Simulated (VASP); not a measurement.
# WS₂: convergence, relaxation with set parts of the cell free

WS₂, sheet, 3 atoms in the cell. PBE, constrained relaxation; PAW potentials S, W_sv (PBE set). VASP 6.6.1.

Wanted: in-plane lengths a, b within 0.2 %.

The series start from Vacuum (Å): 12; Cutoff ENCUT (eV): 350; k mesh: 6 × 6 × 1; EDIFFG: -0.01. Each series keeps the choices made before it, and each single choice may use up half of a tolerance. Times cover all steps of a run.

## Vacuum (Å)

| Vacuum (Å) | In-plane lengths a, b, largest deviation against the largest value |
|---|---|
| 8 | 0.0082 % |
| 12 | 0.02 % |
| 16 | 0.0022 % |
| 20 (reference) | 0 % |

## Cutoff ENCUT (eV)

| Cutoff ENCUT (eV) | In-plane lengths a, b, largest deviation against the largest value |
|---|---|
| 250 | 0.6 % |
| 300 | 0.19 % |
| 350 | 0.058 % |
| 400 | 0.032 % |
| 450 (reference) | 0 % |

## k mesh

| k mesh | In-plane lengths a, b, largest deviation against the largest value |
|---|---|
| 3 × 3 × 1 | 0.4 % |
| 5 × 5 × 1 | 0.028 % |
| 6 × 6 × 1 | 0.00031 % |
| 8 × 8 × 1 | 0.00031 % |
| 11 × 11 × 1 (reference) | 0 % |

## EDIFFG

| EDIFFG | In-plane lengths a, b, largest deviation against the largest value |
|---|---|
| -0.05 | 0.024 % |
| -0.02 | 0.021 % |
| -0.01 | 0.021 % |
| -0.005 (reference) | 0 % |

## Question

The rows run from the loosest to the tightest. For each series: choose the loosest value from which every tighter one stays within half of the tolerance.

## Answer

- Vacuum (Å): 8
- Cutoff ENCUT (eV): 350
- k mesh: 5 × 5 × 1
- EDIFFG: -0.05

## All choices together

| Input | In-plane lengths a, b, largest deviation against the largest value |
|---|---|
| cell relaxed without constraints, so the vacuum is free to shrink (naive) | no result |
| chosen settings | 0.027 % |
| reference settings throughout | 0 % |

The tolerance is met.

Values of the reference run: In-plane lengths a, b: 3.187, 3.187 Å.

## The input

INCAR.step1:
```
PREC = Accurate
ENCUT = 350
EDIFF = 1E-7
ISMEAR = 0
SIGMA = 0.05
LREAL = F
LASPH = T
NELM = 100
ALGO = Normal
LWAVE = F
LCHARG = F
IBRION = 2
NSW = 50
ISIF = 3
EDIFFG = -0.05
POTIM = 0.5
LATTICE_CONSTRAINTS = .TRUE. .TRUE. .FALSE.
ISYM = 0
KPAR = 2
```

INCAR.step3:
```
PREC = Accurate
ENCUT = 350
EDIFF = 1E-7
ISMEAR = 0
SIGMA = 0.05
LREAL = F
LASPH = T
NELM = 100
ALGO = Normal
LWAVE = F
LCHARG = F
NSW = 0
ISIF = 2
ISYM = 0
KPAR = 2
```

KPOINTS:
```
Automatic mesh
0
Gamma
  5 5 1
  0 0 0
```

POSCAR.step1:
```
WS2
1.0
   -1.6105800000     -2.7896060000      0.0000000000
    3.2211600000      0.0000000000      0.0000000000
    0.0000000000      0.0000000000     11.1276790000
S W
2 1
Direct
   -0.0004410000      0.0059500000      0.6411156600
    0.9988520000      0.9935390000      0.3600436300
    0.3349230000      0.6671780000      0.4988407100
```

POSCAR.step3:
```
WS2
1.0
   -1.5940656802     -2.7585435372      0.0000000000
    3.1871500094      0.0005674648      0.0000000000
    0.0000000000      0.0000000000     11.1276790000
S W
2 1
Direct
    0.9998515514      0.0001702046      0.6413400794
    0.9998463348      0.9998627352      0.3586246720
    0.3336361138      0.6666340602      0.5000352485
```

Commands (each step's output is kept before the next begins):
```
cat potpaw_PBE.64/S/POTCAR potpaw_PBE.64/W_sv/POTCAR > POTCAR
cp INCAR.step1 INCAR
cp POSCAR.step1 POSCAR
mpirun -np 4 vasp_std > vasp.out
cp CONTCAR POSCAR
mpirun -np 4 vasp_std > vasp.out
# POSCAR: the CONTCAR of the step before
cp INCAR.step3 INCAR
cp POSCAR.step3 POSCAR
mpirun -np 4 vasp_std > vasp.out
```

The chosen input took VASP 6.6.1 34 s on 4 cores (Intel Xeon Platinum 8488C (Sapphire Rapids)), a shared host.
